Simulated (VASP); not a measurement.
**A VASP 6.6.1 single-point calculation on LaAs**

INCAR

```
GGA = PE
NSW = 0
IMIX = 1
EDIFF = 1E-7
NBANDS = 15
SIGMA = 0.02
ENCUT = 520
BMIX = 0.0001
LASPH = .TRUE.
AMIX = 2
ISIF = 2
LCHARG = .FALSE.
LREAL = .FALSE.
LWAVE = .FALSE.
IBRION = -1
ISMEAR = -1
PREC = Accurate
NELM = 75
```

KPOINTS

```
KPOINTS created by Atomic Simulation Environment
0
Gamma
8 8 8
0 0 0
```

POSCAR

```
La As
 1.0000000000000000
    -0.0000000000000000    3.1020285084932606    3.1020285084932606
     3.1020285084932606    0.0000000000000000    3.1020285084932606
     3.1020285084932606    3.1020285084932606   -0.0000000000000000
 La  As
   1   1
Cartesian
  3.1020285084932602  3.1020285084932602  3.1020285084932602
 -0.0000000000000000  0.0000000000000000 -0.0000000000000000
```

The recommended PBE PAW datasets give the neutral cell 16 valence electrons.

Command

```
mpirun -np 1 vasp_std
```

OSZICAR

```
N       E                     dE             d eps       ncg     rms          rms(c)
DAV:   1     0.127930816867E+03    0.12793E+03   -0.62383E+03   878   0.137E+03
DAV:   2     0.247667652792E+00   -0.12768E+03   -0.11639E+03  1108   0.203E+02
DAV:   3    -0.121215341668E+02   -0.12369E+02   -0.12035E+02  1166   0.983E+01
DAV:   4    -0.128780534778E+02   -0.75652E+00   -0.75228E+00  1631   0.158E+01
DAV:   5    -0.128988595798E+02   -0.20806E-01   -0.20803E-01  1058   0.266E+00    0.331E+00
DAV:   6    -0.167352618977E+02   -0.38364E+01   -0.35586E+01  1472   0.257E+01    0.929E+00
DAV:   7    -0.106214977666E+03   -0.89480E+02   -0.85445E+02  1631   0.324E+02    0.310E+01
DAV:   8    -0.129905230959E+04   -0.11928E+04   -0.11608E+04  1178   0.789E+02    0.206E+02
DAV:   9    -0.929177952531E+04   -0.79927E+04   -0.74797E+04  1284   0.164E+03    0.410E+02
DAV:  10    -0.202670720498E+05   -0.10975E+05   -0.11035E+05  1530   0.101E+03    0.643E+02
DAV:  11    -0.396650764098E+05   -0.19398E+05   -0.17491E+05  1364   0.169E+03    0.885E+02
DAV:  12    -0.613438461364E+05   -0.21679E+05   -0.21765E+05  1692   0.176E+03    0.113E+03
```

Standard output (part)

```
POSCAR found type information on POSCAR LaAs
 POSCAR found :  2 types and       2 ions
 LDA part: xc-table for (Slater+PW92), standard interpolation
 POSCAR, INCAR and KPOINTS ok, starting setup
 WAVECAR not read
 entering main loop
|     EEEEEEE  RRRRRR   RRRRRR   OOOOOOO  RRRRRR      ###     ###     ###     |
|     E        R     R  R     R  O     O  R     R     ###     ###     ###     |
|     E        R     R  R     R  O     O  R     R     ###     ###     ###     |
|     EEEEE    RRRRRR   RRRRRR   O     O  RRRRRR       #       #       #      |
|     E        R    R   R    R   O     O  R    R      ###     ###     ###     |
|     EEEEEEE  R     R  R     R  OOOOOOO  R     R     ###     ###     ###     |
|     ERROR FEXCP: supplied Exchange-correletion table                        |
|      is too small, maximal index : 4524                                     |
|       ---->  I REFUSE TO CONTINUE WITH THIS SICK JOB ... BYE!!! <----       |
```

VASP stopped with an error.

**Question.** Find the fault in these files.

**Answer.** Mixing far too strong. VASP stopped with an error.

Cost: the VASP run behind this (2 atoms in its input) lasted 23 s of wall time on one MPI rank of Intel Xeon Platinum 8488C. The host was shared, so the time is rough.
